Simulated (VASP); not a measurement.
# Be (P6_3/mmc) in VASP: further runs

Runs on Be. Level: PBE+D4. Tasks: single point, relaxation of cell and atoms.

Everything below comes from runs of VASP 6.6.1. Logs are shortened: lines on timing, memory, paths and dates and some standing lists are left out, and cuts for length are marked.

### Step 1. The crystal as given

The structure is hexagonal, space group P6_3/mmc (No. 194). Conventional cell: a = 2.246 Å, b = 2.246 Å, c = 3.553 Å, α = 90.00°, β = 90.00°, γ = 120.00°. Be (site symmetry -6m2) has 12 Be at 2.20 to 2.25 Å as nearest neighbours.

### Step 2. Single point, PBE+D4

File INCAR:

```
SYSTEM = Be
ALGO = Normal
EDIFF = 1E-7
ENCUT = 520
GGA = PE
ISIF = 2
ISMEAR = 0
IVDW = 13
LASPH = .TRUE.
LCHARG = .TRUE.
LELF = .TRUE.
LREAL = .FALSE.
LVHAR = .TRUE.
LWAVE = .FALSE.
NBANDS = 9
NELM = 60
PREC = Accurate
SIGMA = 0.1
```

File KPOINTS:

```
k-points
0
G
  18 18 10
  0 0 0
```

File POSCAR:

```
Be
1.0
    2.2460081004      0.0000000000      0.0000000000
   -1.1230040502      1.9451000721      0.0000000000
    0.0000000000      0.0000000000      3.5527762802
Be
2
Direct
    0.3333333333      0.6666666667      0.2500000000
    0.6666666667      0.3333333333      0.7500000000
```

Potentials or basis: VASP PAW PBE potentials, release 64 (Be).

Command:

```console
> cat potpaw_PBE.64/Be/POTCAR > POTCAR
> mpirun -np 1 vasp_std > vasp.out
```

OUTCAR:

```text
SYSTEM = Be
   EDIFF = 1E-7
   ENCUT = 520
   GGA = PE
   ISIF = 2
   ISMEAR = 0
   IVDW = 13
   LASPH = .TRUE.
   LREAL = .FALSE.
   NELM = 60
   PREC = Accurate

 ion  position               nearest neighbor table
   1  0.333  0.667  0.250-   2 2.20   2 2.20   2 2.20   2 2.20   2 2.20   2 2.20
   2  0.667  0.333  0.750-   1 2.20   1 2.20   1 2.20   1 2.20   1 2.20   1 2.20

  LATTYP: Found a hexagonal cell.
 ALAT       =     2.2460081004
 C/A-ratio  =     1.5818181063

  Lattice vectors:

 A1 = (   2.2460081004,   0.0000000000,   0.0000000000)
 A2 = (  -1.1230040502,   1.9451000721,   0.0000000000)
 A3 = (   0.0000000000,   0.0000000000,   3.5527762802)

Analysis of symmetry for initial positions (statically):
=====================================================================
 Subroutine PRICEL returns:
 Original cell was already a primitive cell.

 Routine SETGRP: Setting up the symmetry group for a
 hexagonal supercell.

 Subroutine GETGRP returns: Found 24 space group operations
 (whereof 12 operations were pure point group operations)
 out of a pool of 24 trial point group operations.

The static configuration has the point symmetry D_3d.
 The point group associated with its full space group is D_6h.

Analysis of symmetry for dynamics (positions and initial velocities):
=====================================================================
 Subroutine PRICEL returns:
 Original cell was already a primitive cell.

 Routine SETGRP: Setting up the symmetry group for a
 hexagonal supercell.

 Subroutine GETGRP returns: Found 24 space group operations
 (whereof 12 operations were pure point group operations)
 out of a pool of 24 trial point group operations.

The dynamic configuration has the point symmetry D_3d.
 The point group associated with its full space group is D_6h.

 Subroutine INISYM returns: Found 24 space group operations
 (whereof 12 operations are pure point group operations),
 and found     1 'primitive' translations

----------------------------------------------------------------------------------------

                                     Primitive cell

  volume of cell :      15.5211

  direct lattice vectors                    reciprocal lattice vectors
     2.246008100  0.000000000  0.000000000     0.445234369  0.257056183  0.000000000
    -1.123004050  1.945100072  0.000000000     0.000000000  0.514112366  0.000000000
     0.000000000  0.000000000  3.552776280     0.000000000  0.000000000  0.281470017

  length of vectors
     2.246008100  2.246008100  3.552776280     0.514112366  0.514112366  0.281470017

  position of ions in fractional coordinates (direct lattice)
     0.333333333  0.666666667  0.250000000
     0.666666667  0.333333333  0.750000000

  ion indices of the primitive-cell ions
   primitive index   ion index
                 1           1
                 2           2

----------------------------------------------------------------------------------------

 KPOINTS: k-points

Automatic generation of k-mesh.
 Grid dimensions read from file:
 generate k-points for:   18   18   10

 Generating k-lattice:

  Cartesian coordinates                     Fractional coordinates (reciprocal lattice)
     0.024735243  0.014280899  0.000000000     0.055555556  0.000000000  0.000000000
     0.000000000  0.028561798  0.000000000     0.000000000  0.055555556  0.000000000
     0.000000000  0.000000000  0.028147002     0.000000000  0.000000000  0.100000000

  Length of vectors
     0.028561798  0.028561798  0.028147002

  Shift w.r.t. Gamma in fractional coordinates (k-lattice)
     0.000000000  0.000000000  0.000000000

 Subroutine IBZKPT returns following result:
 ===========================================

 Found    222 irreducible k-points:

 Following reciprocal coordinates:
            Coordinates               Weight
  0.000000  0.000000  0.000000      1.000000
  0.055556 -0.000000  0.000000      6.000000
  0.111111 -0.000000  0.000000      6.000000
  0.166667 -0.000000  0.000000      6.000000
  0.222222 -0.000000  0.000000      6.000000
  0.277778  0.000000  0.000000      6.000000
[... 16 lines left out ...]
  0.333333  0.111111  0.000000     12.000000
  0.388889  0.111111  0.000000     12.000000
 [... further k-points ...]
   k-points           NKPTS =    222   k-points in BZ     NKDIM =    222   number of bands    NBANDS=      9
   number of dos      NEDOS =    301   number of ions     NIONS =      2
   total plane-waves  NPLWV =   9072
   dimension x,y,z NGX =    18 NGY =   18 NGZ =   28
   dimension x,y,z NGXF=    36 NGYF=   36 NGZF=   56
   ions per type =               2
   NGX,Y,Z   is equivalent  to a cutoff of  13.32, 13.32, 13.10 a.u.
   NGXF,Y,Z  is equivalent  to a cutoff of  26.65, 26.65, 26.20 a.u.
 SYSTEM =  Be
   PREC   = accura    normal or accurate (medium, high low for compatibility)
   ISTART =      0    job   : 0-new  1-cont  2-samecut
   ICHARG =      2    charge: 1-file 2-atom 10-const
   ISPIN  =      1    spin polarized calculation?
   LNONCOLLINEAR =      F non collinear calculations
   LSORBIT =      F    spin-orbit coupling
   LASPH  =      T    aspherical Exc in radial PAW
   ENCUT  =  520.0 eV  38.22 Ry    6.18 a.u.   4.18  4.18  6.61*2*pi/ulx,y,z
   NELM   =     60;   NELMIN=  2; NELMDL= -5     # of ELM steps
   EDIFF  = 0.1E-06   stopping-criterion for ELM
   LREAL  =      F    real-space projection
   EDIFFG = 0.1E-05   stopping-criterion for IOM
   NSW    =      0    number of steps for IOM
   IBRION =     -1    ionic relax: 0-MD 1-quasi-New 2-CG
   NFREE  =      0    steps in history (QN), initial steepest desc. (CG)
   ISIF   =      2    stress and relaxation
   ISYM   =      2    0-nonsym 1-usesym 2-fastsym
   POTIM  = 0.5000    time-step for ionic-motion
   TEBEG  =    0.0;   TEEND  =   0.0 temperature during run
   PSTRESS=    0.0 pullay stress
   NELECT =       4.0000    total number of electrons
   NUPDOWN=      -1.0000    fix difference up-down
   EMIN   =  10.00;   EMAX   =-10.00  energy-range for DOS
   EFERMI =   0.00;   METHOD = LEGACY
   ISMEAR =     0;   SIGMA  =   0.10  broadening in eV -4-tet -1-fermi 0-gaus
   EFERMI_NEDOS =   21; number of points for ismear=-14 and -15
   IALGO  =     38    algorithm
   IMIX   =      4    mixing-type and parameters
     AMIX     =   0.40;   BMIX     =  1.00
     AMIX_MAG =   1.60;   BMIX_MAG =  1.00
  volume/ion in A,a.u.               =       7.76        52.37
  Fermi-wavevector in a.u.,A,eV,Ry     =   1.041808  1.968732 14.767279  1.085364
  Thomas-Fermi vector in A             =   2.176445
   LORBIT       =      0    0 simple, 1 ext, 2 COOP (PROOUT), +10 PAW based schemes
   GGA     = PE    functional components
   LHFCALC =     F    Hartree Fock is set to
   AEXX    =    0.0000 exact exchange contribution
   IVDW    =    13    specifies the selected vdW correction
   LEPSILON=     F    determine dielectric tensor
   LRPA    =     F    only Hartree local field effects (RPA)
 non-spin polarized calculation
 Gauss-broadening in eV      SIGMA  =   0.10
  energy-cutoff  :      520.00
  volume of cell :       15.52
 maximum number of plane-waves:       446
 NGX is ok and might be reduce to    18
   NGX =  9   NGY =  9   NGZ = 13

 number of electron       4.0000000 magnetization

 Free energy of the ion-electron system (eV)
  ---------------------------------------------------
  ext. energy  EPLUGINS =         0.00000000
  ---------------------------------------------------
  free energy    TOTEN  =        -7.52839405 eV

  energy without entropy =       -7.52742150  energy(sigma->0) =       -7.52790777

 E-fermi :   7.3507     XC(G=0): -10.6670

 val. band max:        7.2168106277   @ k =   0.2778   0.2778   0.1000
 cond. band min:       7.3753058956   @ k =   0.3333   0.2778   0.3000
 fundamental gap:      0.1584952680
 Fermi energy:         7.3507415650

 k-point     1 :       0.0000    0.0000    0.0000
  band No.  band energies     occupation
      1      -4.2757      2.00000
      2       2.6277      2.00000
      3       8.2752      0.00000
      4      23.5042      0.00000
      5      23.5042      0.00000
      6      26.3637      0.00000
      7      26.3637      0.00000
      8      28.3187      0.00000
      9      34.6561      0.00000

 k-point     2 :       0.0556   -0.0000    0.0000
  band No.  band energies     occupation
      1      -4.1860      2.00000
      2       2.7460      2.00000
      3       8.3012      0.00000
      4      22.7491      0.00000
      5      22.9323      0.00000
      6      26.3704      0.00000
      7      26.6650      0.00000
      8      28.1602      0.00000
      9      33.1917      0.00000

 k-point     3 :       0.1111   -0.0000    0.0000
  band No.  band energies     occupation
      1      -3.9170      2.00000
      2       3.1003      2.00000
      3       8.3734      0.00000
      4      20.9136      0.00000
      5      21.7920      0.00000
      6      26.3103      0.00000
      7      26.9487      0.00000
      8      27.5968      0.00000
      9      31.0135      0.00000

 k-point     4 :       0.1667   -0.0000    0.0000
  band No.  band energies     occupation
      1      -3.4683      2.00000
      2       3.6896      2.00000
      3       8.4674      0.00000
      4      18.6631      0.00000
      5      20.5863      0.00000
      6      25.9836      0.00000
      7      26.4032      0.00000
      8      26.7832      0.00000
      9      28.8773      0.00000
[... 205 lines left out ...]
 k-point    22 :       0.2778    0.1111    0.0000
  band No.  band energies     occupation
      1      -0.7742      2.00000
      2       7.1773      1.98585
      3       7.9268      0.00000
      4      12.8927      0.00000
      5      16.0196      0.00000
      6      19.6863      0.00000
      7      21.9680      0.00000
      8      24.3705      0.00000
      9      27.4205      0.00000

 k-point    23 :       0.3333    0.1111    0.0000
  band No.  band energies     occupation
      1       0.3710      2.00000
      2       6.7170      2.00000
      3       8.6371      0.00000
      4      12.5929      0.00000
      5      15.2061      0.00000
      6      17.3236      0.00000
      7      20.7966      0.00000
      8      23.9967      0.00000
      9      26.7010      0.00000

 k-point    24 :       0.3889    0.1111    0.0000
  band No.  band energies     occupation
      1       1.6145      2.00000
      2       5.2481      2.00000
      3      10.1977      0.00000
      4      12.8765      0.00000
      5      14.4607      0.00000
      6      15.1860      0.00000
      7      20.0359      0.00000
      8      23.7655      0.00000
      9      26.2925      0.00000

 [... further k-points ...]

------------------------ aborting loop because EDIFF is reached ----------------------------------------

  DFT-D4 for vdW energy calculation

  Edisp (eV):   -0.23115

  FORCE on cell =-STRESS in cart. coord.  units (eV):
  Direction    XX          YY          ZZ          XY          YZ          ZX
  --------------------------------------------------------------------------------------
  -------------------------------------------------------------------------------------
  Total       0.01367     0.01367     0.01749     0.00000    -0.00000     0.00000
  in kB       1.41160     1.41160     1.80559     0.00000    -0.00000     0.00000
  external pressure =        1.54 kB  Pullay stress =        0.00 kB

 VOLUME and BASIS-vectors are now :
 -----------------------------------------------------------------------------
  energy-cutoff  :      520.00
  volume of cell :       15.52
      direct lattice vectors                 reciprocal lattice vectors
     2.246008100  0.000000000  0.000000000     0.445234369  0.257056183  0.000000000
    -1.123004050  1.945100072  0.000000000     0.000000000  0.514112366  0.000000000
     0.000000000  0.000000000  3.552776280     0.000000000  0.000000000  0.281470017

 POSITION                                       TOTAL-FORCE (eV/Angst)
 -----------------------------------------------------------------------------------
     -0.00000      1.29673      0.88819         0.000000     -0.000000      0.000000
      1.12300      0.64837      2.66458        -0.000000      0.000000      0.000000
 -----------------------------------------------------------------------------------
    total drift:                                0.000000     -0.000000      0.000000

  FREE ENERGIE OF THE ION-ELECTRON SYSTEM (eV)
  ---------------------------------------------------
  free  energy   TOTEN  =        -7.7595442654 eV

  energy  without entropy=       -7.7585717128  energy(sigma->0) =       -7.75905799
```

Run time: 17 s. Hardware: 1 thread of Intel Xeon Platinum 8488C (Sapphire Rapids), shared host; peak memory 0.14 GiB.

What came out:

* Free energy: -7.7595 eV
* Pressure: 0.2 GPa
* Band gap on the k mesh: none (metal or under the smearing width)
* Dispersion energy per atom: -0.116 eV

Caveat: pairwise dispersion overbinds metals, which lowers pressure and volume.

### Step 3. Relaxation of cell and atoms, PBE+D4

This run uses another cell than the first one, of 8.11 Å³/atom, 1.044 times its volume.

File INCAR:

```
SYSTEM = Be
ALGO = Normal ; EDIFF = 1E-7
EDIFFG = -0.005 ; ENCUT = 600
GGA = PE ; IBRION = 2
ISIF = 3 ; ISMEAR = 0
IVDW = 13 ; LASPH = .TRUE.
LCHARG = .FALSE. ; LREAL = .FALSE.
LWAVE = .FALSE. ; NELM = 60
NSW = 80 ; PREC = Accurate
SIGMA = 0.1
```

KPOINTS is that of step 2.

File POSCAR:

```
Be
1.0
    2.2853000000      0.0000000000      0.0000000000
   -1.1426500000      1.9791278553      0.0000000000
    0.0000000000      0.0000000000      3.5842000000
Be
2
Direct
    0.3333333333      0.6666666667      0.2500000000
    0.6666666667      0.3333333333      0.7500000000
```

Potentials or basis: VASP PAW PBE potentials, release 64 (Be).

Command:

```console
> cat potpaw_PBE.64/Be/POTCAR > POTCAR
> mpirun -np 1 vasp_std > vasp.out
```

It took 38 s on 1 thread of Intel Xeon Platinum 8488C (Sapphire Rapids), shared host; peak memory 0.14 GiB.

It converged, with:

| Property | Result |
| --- | --- |
| Free energy | -7.7596 eV |
| Relaxed volume | 7.76 Å³/atom |
| Relaxed cell | a = 2.246 Å, b = 2.246 Å, c = 3.554 Å, α = 90.00°, β = 90.00°, γ = 120.00° |
| Space group after relaxing (to 0.05 Å) | P6_3/mmc (No. 194) |
| Energy gained by relaxing | 5.7 meV/atom |
| Ionic steps | 5 |
| Pressure after relaxing | 0.1 GPa |
| Band gap on the k mesh | none (metal or under the smearing width) |
| Dispersion energy per atom | -0.116 eV |

Step by step:
| step | energy change (eV) | largest force (eV/Å) | pressure (GPa) | volume (Å³) |
| --- | --- | --- | --- | --- |
| 1 | 0.0000 | 0.0000 | -4.90 | 16.21 |
| 2 | -0.0110 | 0.0000 | -0.75 | 15.64 |
| 3 | -0.0113 | 0.0000 | 0.05 | 15.54 |
| 4 | -0.0113 | 0.0000 | 0.16 | 15.52 |
| 5 | -0.0113 | 0.0000 | 0.09 | 15.53 |

Final structure:
```xyz
2
Lattice="2.2463 0.0000 0.0000 -1.1232 1.9454 0.0000 0.0000 0.0000 3.5537" Properties=species:S:1:pos:R:3 pbc="T T T"
Be    0.0000    1.2969    0.8884
Be    1.1232    0.6485    2.6653
```

Levels at points of the mesh, in eV from the Fermi level:
```
           k point  band 1  band 2  band 3  band 4  band 5  band 6
(0.00, 0.00, 0.00)  -11.62   -4.72    0.92   16.15   16.15   19.01
(0.50, 0.00, 0.00)   -5.23   -3.31    3.50    6.37    6.65    9.44
(0.00, 0.00, 0.50)   -9.46   -9.46   10.55   10.55   17.80   17.80
(0.50, 0.00, 0.50)   -3.84   -3.84    1.47    1.47   12.07   12.07
```

Caveat: pairwise dispersion overbinds metals, which lowers pressure and volume.
